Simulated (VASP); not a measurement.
# Ga2Os (Fddd) in VASP: further runs, part 2 of 2

VASP 6.6.1. Earlier steps stand in the parts before.

### Step 3. Single point, PBEsol

This run uses another cell than the first one, of 13.88 Å³/atom, 1.088 times its volume.

INCAR

```
  ALGO = Normal
  EDIFF = 1E-6
  ENCUT = 520
  GGA = PS
  ISIF = 2
  ISMEAR = 0
  LASPH = True
  LCHARG = True
  LELF = True
  LREAL = False
  LVHAR = True
  LWAVE = False
  NBANDS = 43
  NELM = 60
  PREC = Accurate
  SIGMA = 0.02
```

KPOINTS

```
k-points
0
Gamma
  8 8 8
```

POSCAR

```
Ga2Os
1.0
    0.0000000000      4.0863288689      4.3385603485
    2.3486550016      0.0000000000      4.3385603485
    2.3486550016      4.0863288689      0.0000000000
Ga Os
4 2
Direct
    0.0827930497      0.4172069503      0.0827930497
    0.4172069503      0.0827930497      0.4172069503
    0.1672069503      0.8327930497      0.1672069503
    0.8327930497      0.1672069503      0.8327930497
    0.7500000000      0.7500000000      0.7500000000
    0.5000000000      0.5000000000      0.5000000000
```

Potentials or basis: VASP PAW PBE potentials, release 64 (Ga_d, Os).

Run with:

```sh
cat potpaw_PBE.64/Ga_d/POTCAR potpaw_PBE.64/Os/POTCAR > POTCAR
mpirun -np 1 vasp_std > vasp.out
```

OUTCAR:

```text
EDIFF = 1E-6
   ENCUT = 520
   GGA = PS
   ISIF = 2
   ISMEAR = 0
   LASPH = True
   LREAL = False
   NELM = 60
   PREC = Accurate

 ion  position               nearest neighbor table
   1  0.083  0.417  0.083-   6 2.56   6 2.56   3 2.56   3 2.56   2 2.71   2 2.71   5 2.72   5 2.72
                             5 2.72   2 2.73
   2  0.417  0.083  0.417-   6 2.56   6 2.56   4 2.56   4 2.56   1 2.71   1 2.71   5 2.72   5 2.72
                             5 2.72   1 2.73
   3  0.167  0.833  0.167-   5 2.56   5 2.56   1 2.56   1 2.56   4 2.71   4 2.71   6 2.72   6 2.72
                             6 2.72   4 2.73
   4  0.833  0.167  0.833-   5 2.56   5 2.56   2 2.56   2 2.56   3 2.71   3 2.71   6 2.72   6 2.72
                             6 2.72   3 2.73
   5  0.750  0.750  0.750-   4 2.56   3 2.56   4 2.56   3 2.56   2 2.72   2 2.72   1 2.72   1 2.72
                             1 2.72   2 2.72   6 3.20   6 3.20   6 3.20   6 3.20
   6  0.500  0.500  0.500-   1 2.56   2 2.56   1 2.56   2 2.56   3 2.72   3 2.72   4 2.72   4 2.72
                             3 2.72   4 2.72   5 3.20   5 3.20   5 3.20   5 3.20

  LATTYP: Found a face centered orthorhombic cell.
 ALAT       =     4.6973100032
 B/A-ratio  =     1.7398591390
 C/A-ratio  =     1.8472531494

  Lattice vectors:

[... 188 lines left out ...]

 E-fermi :   8.4750     XC(G=0): -13.2674

 val. band max:        8.3560600682   @ k =   0.0000   0.0000   0.0000
 cond. band min:       9.1075072073   @ k =  -0.1250   0.2500   0.2500
 fundamental gap:      0.7514471391
 Fermi energy:         8.4750040511

 k-point     1 :       0.0000    0.0000    0.0000
  band No.  band energies     occupation
      1      -6.6649      2.00000
      2      -6.6292      2.00000
      3      -6.5701      2.00000
      4      -6.5240      2.00000
      5      -6.4391      2.00000
      6      -6.4216      2.00000
[... 1093 lines left out ...]
     42      14.0984      0.00000
     43      15.9315      0.00000

 [... further k-points ...]
[... 5 lines left out ...]
  --------------------------------------------------------------------------------------
  -------------------------------------------------------------------------------------
  Total        1.2627558      1.2832313      1.3145021      0.0000000      0.0000000      0.0000000
  in kB       24.2941543     24.6880820     25.2897011      0.0000000      0.0000000      0.0000000
  external PRESSURE =      24.7573124 kB  Pullay stress =       0.0000000 kB

 VOLUME and BASIS-vectors are now :
 -----------------------------------------------------------------------------
  energy-cutoff  :      520.00
  volume of cell :       83.28
      direct lattice vectors                 reciprocal lattice vectors
     0.000000000  4.086328869  4.338560348    -0.212887802  0.122359217  0.115245602
     2.348655002  0.000000000  4.338560348     0.212887802 -0.122359217  0.115245602
     2.348655002  4.086328869  0.000000000     0.212887802  0.122359217 -0.115245602

 POSITION                                       TOTAL-FORCE (eV/Angst)
 -----------------------------------------------------------------------------------
      1.17433      0.67664      2.16928         0.000000      0.002726     -0.000000
      1.17433      3.40969      2.16928         0.000000     -0.002726     -0.000000
      2.34866      1.36653      4.33856         0.000000     -0.002726      0.000000
      2.34866      6.80613      4.33856         0.000000      0.002726      0.000000
      3.52298      6.12949      6.50784         0.000000      0.000000      0.000000
      2.34866      4.08633      4.33856        -0.000000      0.000000     -0.000000
 -----------------------------------------------------------------------------------
    total drift:                               -0.000000     -0.000000      0.000000

  FREE ENERGIE OF THE ION-ELECTRON SYSTEM (eV)
  ---------------------------------------------------
  free  energy   TOTEN  =       -39.1124215556 eV

  energy  without entropy=      -39.1124215556  energy(sigma->0) =      -39.11242156
```

OSZICAR:

```text
N       E                     dE             d eps       ncg     rms          rms(c)
DAV:   1     0.629124787751E+03    0.62912E+03   -0.30548E+04  8868   0.300E+03
DAV:   2     0.639885839391E+02   -0.56514E+03   -0.54425E+03  8226   0.675E+02
DAV:   3    -0.342608325880E+02   -0.98249E+02   -0.94036E+02  9085   0.204E+02
DAV:   4    -0.404821520470E+02   -0.62213E+01   -0.60990E+01  9976   0.528E+01
DAV:   5    -0.406658704505E+02   -0.18372E+00   -0.18297E+00 10043   0.888E+00    0.199E+01
DAV:   6    -0.394309204914E+02    0.12349E+01   -0.36223E+00 10453   0.118E+01    0.575E+00
DAV:   7    -0.391897755614E+02    0.24114E+00   -0.60398E-01 11346   0.821E+00    0.502E+00
DAV:   8    -0.391139159070E+02    0.75860E-01   -0.18592E-01  9515   0.228E+00    0.345E-01
DAV:   9    -0.391125997745E+02    0.13161E-02   -0.21980E-02 10615   0.168E+00    0.343E-01
DAV:  10    -0.391124905317E+02    0.10924E-03   -0.13430E-03  9548   0.297E-01    0.287E-01
DAV:  11    -0.391124851837E+02    0.53480E-05   -0.22348E-04 10476   0.145E-01    0.636E-02
DAV:  12    -0.391124180706E+02    0.67113E-04   -0.25708E-04 11284   0.180E-01    0.372E-02
DAV:  13    -0.391124215929E+02   -0.35223E-05   -0.29142E-05  8784   0.341E-02    0.955E-03
DAV:  14    -0.391124215556E+02    0.37324E-07   -0.18536E-06  7067   0.116E-02
   1 F= -.39112422E+02 E0= -.39112422E+02  d E =-.960608E-20
```

Wall time 11 min (1 thread of Oxide Virtual Turin-like, shared host); peak memory 0.39 GiB.

Results:

```
Free energy            : -39.1124 eV
Pressure               : 2.5 GPa
Band gap on the k mesh : 0.75 eV, indirect (least direct gap 0.94 eV)
```

Forces on the atoms (eV/Å):
```
Ga   0.000  0.003  0.000
Ga   0.000 -0.003  0.000
Ga   0.000 -0.003  0.000
Ga   0.000  0.003  0.000
Os   0.000  0.000  0.000
Os   0.000  0.000  0.000
```

Caveat: the PAW data sets were made with another functional, which shifts forces and pressure a little; spin-orbit coupling is left out, which moves the levels of the heavy elements.

### Step 4. Single point, PBEsol

This run uses another cell than the first one, of 14.02 Å³/atom, 1.099 times its volume.

INCAR

```
  ALGO = Normal
  EDIFF = 1E-6
  ENCUT = 520
  GGA = PS
  ISIF = 2
  ISMEAR = 0
  LASPH = T
  LCHARG = F
  LREAL = F
  LWAVE = F
  NBANDS = 43
  NELM = 80
  PREC = Accurate
  SIGMA = 0.02
```

KPOINTS is that of step 3.

POSCAR

```
Ga2Os
1.0
    0.0000000000      4.1043682006      4.3474900397
    2.3565135127      0.0000000000      4.3474900397
    2.3565135127      4.1043682006      0.0000000000
Ga Os
4 2
Direct
    0.0826471074      0.4173528926      0.0826471074
    0.4173528926      0.0826471074      0.4173528926
    0.1673528926      0.8326471074      0.1673528926
    0.8326471074      0.1673528926      0.8326471074
    0.7500000000      0.7500000000      0.7500000000
    0.5000000000      0.5000000000      0.5000000000
```

Run with:

```sh
cat potpaw_PBE.64/Ga_d/POTCAR potpaw_PBE.64/Os/POTCAR > POTCAR
mpirun -np 1 vasp_std > vasp.out
```

Wall time 9.2 min (1 thread of Oxide Virtual Turin-like, shared host); peak memory 0.4 GiB.

It converged, with:

```yaml
Free_energy: -39.1193 eV
Pressure: 0.5 GPa
Band_gap_on_the_k_mesh: 0.74 eV, indirect (least direct gap 0.93 eV)
```

Stress tensor (GPa, compression positive):
```
0.40 0.00 0.00
0.00 0.46 0.00
0.00 0.00 0.50
```

Levels at points of the mesh, in eV from the valence-band top:
```tsv
k point	band 30	band 31	band 32	band 33	band 34	band 35	band 36	band 37	band 38	band 39
(0.00, 0.00, 0.00)	-2.97	-1.77	-1.62	-0.47	0.00	2.15	3.22	3.37	3.42	3.59
(0.50, 0.00, 0.00)	-2.09	-2.06	-1.69	-0.50	-0.17	0.76	1.18	2.05	3.50	4.56
(0.50, 0.50, 0.00)	-2.82	-1.38	-1.38	-1.03	-1.03	2.91	2.91	3.21	3.21	3.70
(0.50, 0.00, 0.50)	-2.76	-2.21	-2.21	-0.64	-0.64	2.41	2.41	2.66	2.66	3.51
(0.00, 0.50, 0.50)	-2.44	-2.18	-2.18	-0.83	-0.83	1.01	1.01	4.06	4.06	5.95
```

Caveat: the PAW data sets were made with another functional, which shifts forces and pressure a little; spin-orbit coupling is left out, which moves the levels of the heavy elements. A k mesh can miss the band edges.

### Step 5. Summary

```csv
cell,gap on the mesh (eV),pressure (GPa)
"a = 5.797, b = 4.828, c = 4.553 Å, angles 76.3, 54.0, 49.7°, 6 atoms",0.86,24.4
"a = 5.960, b = 4.933, c = 4.713 Å, angles 76.3, 53.5, 50.2°, 6 atoms",0.75,2.5
"a = 5.979, b = 4.945, c = 4.733 Å, angles 76.3, 53.5, 50.3°, 6 atoms",0.74,0.5
```

Alike in all rows: task single point; level PBEsol; potentials or basis VASP PAW PBE potentials, release 64 (Ga_d, Os); no spin polarisation; k mesh 8 × 8 × 8; cutoff (eV) 520; smearing gaussian 0.02 eV.

Caveats: the PAW data sets were made with another functional, which shifts forces and pressure a little; spin-orbit coupling is left out, which moves the levels of the heavy elements.

Total energies depend on the potentials used, so only differences within one code and one set of settings carry meaning.
